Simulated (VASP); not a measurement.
# LiPb (R-3m) in VASP: single point with PBEsol

Aim: the single point of LiPb with PBEsol.

All numbers are computed with VASP 6.6.1; they aren't measurements. Logs are shortened: lines on timing, memory, paths and dates and some standing lists are left out, and cuts for length are marked.

## Step 1: The cell of the first run

The structure is trigonal, space group R-3m (No. 166). Conventional cell: a = 4.987 Å, b = 4.987 Å, c = 6.188 Å, α = 90.00°, β = 90.00°, γ = 120.00°. Within 4.0 Å of Li (site symmetry -3m) lie 8 Pb at 3.06 to 3.09 Å and 6 Li at 3.54 Å. Within 4.0 Å of Pb (site symmetry -3m) lie 8 Li at 3.06 to 3.09 Å and 6 Pb at 3.54 Å.

## Step 2: Single point, PBEsol

File INCAR:

```
SYSTEM = LiPb
ALGO = Fast
EDIFF = 1E-6
ENCUT = 520
GGA = PS
ISIF = 2
ISMEAR = 0
LASPH = .True.
LCHARG = .False.
LREAL = .False.
LWAVE = .False.
NBANDS = 16
NELM = 100
PREC = Accurate
SIGMA = 0.15
```

File KPOINTS:

```
k-points
0
Gamma
  15 15 15
  0 0 0
```

File POSCAR:

```
LiPb
1.0
    2.4935002839      1.4396230601      2.0626700000
   -2.4935002839      1.4396230601      2.0626700000
    0.0000000000     -2.8792461203      2.0626700000
Li Pb
1 1
Direct
    0.5000000000      0.5000000000      0.5000000000
    0.0000000000      0.0000000000      0.0000000000
```

Potentials or basis: VASP PAW PBE potentials, release 64 (Li_sv, Pb_d).

The run is started by

```bash
cat potpaw_PBE.64/Li_sv/POTCAR potpaw_PBE.64/Pb_d/POTCAR > POTCAR
mpirun -np 1 vasp_std > vasp.out
```

OUTCAR:

```text
SYSTEM = LiPb
   EDIFF = 1E-6
   ENCUT = 520
   GGA = PS
   ISIF = 2
   ISMEAR = 0
   LASPH = .True.
   LREAL = .False.
   NELM = 100
   PREC = Accurate

 ion  position               nearest neighbor table
   1  0.500  0.500  0.500-   2 3.06   2 3.06   2 3.06   2 3.06   2 3.06   2 3.06   2 3.09   2 3.09

   2  0.000  0.000  0.000-   1 3.06   1 3.06   1 3.06   1 3.06   1 3.06   1 3.06   1 3.09   1 3.09

  LATTYP: Found a trigonal (rhomboedric) cell.
 ALAT       =     3.5418449641
 COS(alpha) =     0.0087350608

  Lattice vectors:

 A1 = (   2.4935002839,   1.4396230601,   2.0626700000)
 A2 = (  -2.4935002839,   1.4396230601,   2.0626700000)
 A3 = (   0.0000000000,  -2.8792461203,   2.0626700000)

Analysis of symmetry for initial positions (statically):
=====================================================================
 Subroutine PRICEL returns:
 Original cell was already a primitive cell.

 Routine SETGRP: Setting up the symmetry group for a
 trigonal (rhombohedral) supercell.

 Subroutine GETGRP returns: Found 12 space group operations
 (whereof 12 operations were pure point group operations)
 out of a pool of 12 trial point group operations.

The static configuration has the point symmetry D_3d.

Analysis of symmetry for dynamics (positions and initial velocities):
=====================================================================
 Subroutine PRICEL returns:
 Original cell was already a primitive cell.

 Routine SETGRP: Setting up the symmetry group for a
 trigonal (rhombohedral) supercell.

 Subroutine GETGRP returns: Found 12 space group operations
 (whereof 12 operations were pure point group operations)
 out of a pool of 12 trial point group operations.

The dynamic configuration has the point symmetry D_3d.

 Subroutine INISYM returns: Found 12 space group operations
 (whereof 12 operations are pure point group operations),
 and found     1 'primitive' translations

----------------------------------------------------------------------------------------

                                     Primitive cell

  volume of cell :      44.4262

  direct lattice vectors                    reciprocal lattice vectors
     2.493500284  1.439623060  2.062670000     0.200521333  0.115771045  0.161602842
    -2.493500284  1.439623060  2.062670000    -0.200521333  0.115771045  0.161602842
[... 84 lines left out ...]
   NELM   =    100;   NELMIN=  2; NELMDL= -5     # of ELM steps
   EDIFF  = 0.1E-05   stopping-criterion for ELM
   LREAL  =      F    real-space projection
   EDIFFG = 0.1E-04   stopping-criterion for IOM
   NSW    =      0    number of steps for IOM
   IBRION =     -1    ionic relax: 0-MD 1-quasi-New 2-CG
   NFREE  =      0    steps in history (QN), initial steepest desc. (CG)
   ISIF   =      2    stress and relaxation
   ISYM   =      2    0-nonsym 1-usesym 2-fastsym
   POTIM  = 0.5000    time-step for ionic-motion
   TEBEG  =    0.0;   TEEND  =   0.0 temperature during run
   PSTRESS=    0.0 pullay stress
   NELECT =      17.0000    total number of electrons
   NUPDOWN=      -1.0000    fix difference up-down
   EMIN   =  10.00;   EMAX   =-10.00  energy-range for DOS
   EFERMI =   0.00;   METHOD = LEGACY
   ISMEAR =     0;   SIGMA  =   0.15  broadening in eV -4-tet -1-fermi 0-gaus
   EFERMI_NEDOS =   21; number of points for ismear=-14 and -15
   IALGO  =     68    algorithm
   IMIX   =      4    mixing-type and parameters
     AMIX     =   0.40;   BMIX     =  1.00
     AMIX_MAG =   1.60;   BMIX_MAG =  1.00
  volume/ion in A,a.u.               =      22.21       149.90
  Fermi-wavevector in a.u.,A,eV,Ry     =   1.188533  2.246002 19.219749  1.412612
  Thomas-Fermi vector in A             =   2.324661
   LORBIT       =      0    0 simple, 1 ext, 2 COOP (PROOUT), +10 PAW based schemes
   GGA     = PS    functional components
   LHFCALC =     F    Hartree Fock is set to
   AEXX    =    0.0000 exact exchange contribution
   IVDW    =     0    specifies the selected vdW correction
   LEPSILON=     F    determine dielectric tensor
   LRPA    =     F    only Hartree local field effects (RPA)
 non-spin polarized calculation
 RMM-DIIS sequential band-by-band and
 Gauss-broadening in eV      SIGMA  =   0.15
  energy-cutoff  :      520.00
  volume of cell :       44.43
 maximum number of plane-waves:      1222
   NGX = 13   NGY = 13   NGZ = 13

 number of electron      17.0000014 magnetization

 Free energy of the ion-electron system (eV)
  ---------------------------------------------------
  ext. energy  EPLUGINS =         0.00000000
  ---------------------------------------------------
  free energy    TOTEN  =        -6.55394138 eV

  energy without entropy =       -6.54661343  energy(sigma->0) =       -6.55027740

 E-fermi :   5.3435     XC(G=0):  -9.5560

 val. band max:        5.3288171965   @ k =   0.4667   0.2667   0.1333
 cond. band min:       5.3442113030   @ k =   0.3333   0.2667   0.2667
 fundamental gap:      0.0153941064
 Fermi energy:         5.3435367952

 k-point     1 :       0.0000    0.0000    0.0000
  band No.  band energies     occupation
      1     -40.6097      2.00000
      2     -11.4236      2.00000
      3     -11.4236      2.00000
      4     -11.1801      2.00000
      5     -11.1801      2.00000
      6     -11.1787      2.00000
[... 433 lines left out ...]
      3     -11.3319      2.00000
      4     -11.2209      2.00000
      5     -11.2050      2.00000
      6     -11.1899      2.00000
[... 8 lines left out ...]
     15      16.0147      0.00000
     16      16.7916      0.00000

 [... further k-points ...]

------------------------ aborting loop because EDIFF is reached ----------------------------------------

  FORCE on cell =-STRESS in cart. coord.  units (eV):
  Direction    XX          YY          ZZ          XY          YZ          ZX
  --------------------------------------------------------------------------------------
  -------------------------------------------------------------------------------------
  Total       -0.2411406     -0.2411406     -0.3551247      0.0000000      0.0000000      0.0000000
  in kB       -8.6964455     -8.6964455    -12.8071430      0.0000000      0.0000000      0.0000000
  external PRESSURE =     -10.0666780 kB  Pullay stress =       0.0000000 kB

 VOLUME and BASIS-vectors are now :
 -----------------------------------------------------------------------------
  energy-cutoff  :      520.00
  volume of cell :       44.43
      direct lattice vectors                 reciprocal lattice vectors
     2.493500284  1.439623060  2.062670000     0.200521333  0.115771045  0.161602842
    -2.493500284  1.439623060  2.062670000    -0.200521333  0.115771045  0.161602842
     0.000000000 -2.879246120  2.062670000     0.000000000 -0.231542091  0.161602842

 POSITION                                       TOTAL-FORCE (eV/Angst)
 -----------------------------------------------------------------------------------
      0.00000     -0.00000      3.09400        -0.000000     -0.000000     -0.000000
      0.00000      0.00000      0.00000         0.000000      0.000000      0.000000
 -----------------------------------------------------------------------------------
    total drift:                               -0.000000     -0.000000      0.000000

  FREE ENERGIE OF THE ION-ELECTRON SYSTEM (eV)
  ---------------------------------------------------
  free  energy   TOTEN  =        -6.5539413771 eV

  energy  without entropy=       -6.5466134316  energy(sigma->0) =       -6.55027740
```

OSZICAR:

```text
N       E                     dE             d eps       ncg     rms          rms(c)
DAV:   1     0.131480834226E+03    0.13148E+03   -0.77057E+03 11040   0.114E+03
DAV:   2     0.242934748725E+01   -0.12905E+03   -0.12413E+03 12128   0.307E+02
DAV:   3    -0.638017829791E+01   -0.88095E+01   -0.87077E+01 20296   0.723E+01
DAV:   4    -0.660743543283E+01   -0.22726E+00   -0.22634E+00 13688   0.880E+00
DAV:   5    -0.661458672979E+01   -0.71513E-02   -0.71470E-02 17512   0.164E+00    0.126E+00
RMM:   6    -0.656560047141E+01    0.48986E-01   -0.56076E-02 13716   0.297E+00    0.621E-01
RMM:   7    -0.655434001343E+01    0.11260E-01   -0.29087E-02 13953   0.167E+00    0.179E-01
RMM:   8    -0.655371912061E+01    0.62089E-03   -0.51946E-03 18174   0.888E-01    0.190E-02
RMM:   9    -0.655388481134E+01   -0.16569E-03   -0.16305E-03 19308   0.337E-01    0.291E-02
RMM:  10    -0.655391509777E+01   -0.30286E-04   -0.40250E-04 18442   0.264E-01    0.168E-02
RMM:  11    -0.655393237318E+01   -0.17275E-04   -0.19203E-04 19652   0.123E-01    0.216E-02
RMM:  12    -0.655393493266E+01   -0.25595E-05   -0.67535E-05 18867   0.874E-02    0.262E-03
RMM:  13    -0.655393875019E+01   -0.38175E-05   -0.34273E-05 19984   0.476E-02    0.261E-03
RMM:  14    -0.655394047584E+01   -0.17256E-05   -0.15217E-05 17965   0.291E-02    0.342E-03
RMM:  15    -0.655394137713E+01   -0.90130E-06   -0.78583E-06 16391   0.189E-02
   1 F= -.65539414E+01 E0= -.65502774E+01  d E =-.732795E-02
```

stdout:

```text
POSCAR found type information on POSCAR LiPb
 POSCAR found :  2 types and       2 ions
 scaLAPACK will be used
 -----------------------------------------------------------------------------
|                                                                             |
|                                                                             |
|     You enforced a specific xc type in the INCAR file but a different       |
|     I HOPE YOU KNOW WHAT YOU ARE DOING!                                     |
|                                                                             |
 -----------------------------------------------------------------------------

 LDA part: xc-table for (Slater+PW92), standard interpolation
 POSCAR, INCAR and KPOINTS ok, starting setup
 FFT: planning ... GRIDC
 FFT: planning ... GRID_SOFT
 FFT: planning ... GRID
 WAVECAR not read
 entering main loop
WARNING in EDDRMM: call to ZHEGV failed, returncode =   8  4     15
WARNING in EDDRMM: call to ZHEGV failed, returncode =   6  3     11
WARNING in EDDRMM: call to ZHEGV failed, returncode =   8  4      9
WARNING in EDDRMM: call to ZHEGV failed, returncode =   8  4     10
WARNING in EDDRMM: call to ZHEGV failed, returncode =   6  3     14
WARNING in EDDRMM: call to ZHEGV failed, returncode =   6  3     10
WARNING in EDDRMM: call to ZHEGV failed, returncode =   8  4      9
```

It took 4.8 min on 1 thread of Intel Xeon Platinum 8375C at 2.90GHz (Ice Lake), shared host; peak memory 0.33 GiB.

What came out:

| Property | Result |
| --- | --- |
| Free energy | -6.5539 eV |
| Band gap on the k mesh | zero (an odd number of electrons rules out a gap without spin polarisation) |

Levels at points of the mesh, in eV from the Fermi level:
```
           k point  band 6  band 7  band 8  band 9  band 10  band 11  band 12  band 13
(0.00, 0.00, 0.00)  -16.52  -10.45    2.28    2.28     2.38     5.47     6.48     6.48
```

Caveat: the cutoff is under 1.25 times the usual one of these potentials, so pressure, stress and relaxed cells hold a basis-set (Pulay) error; the PAW data sets were made with another functional, which shifts forces and pressure a little; spin-orbit coupling is left out, which moves the levels of the heavy elements.
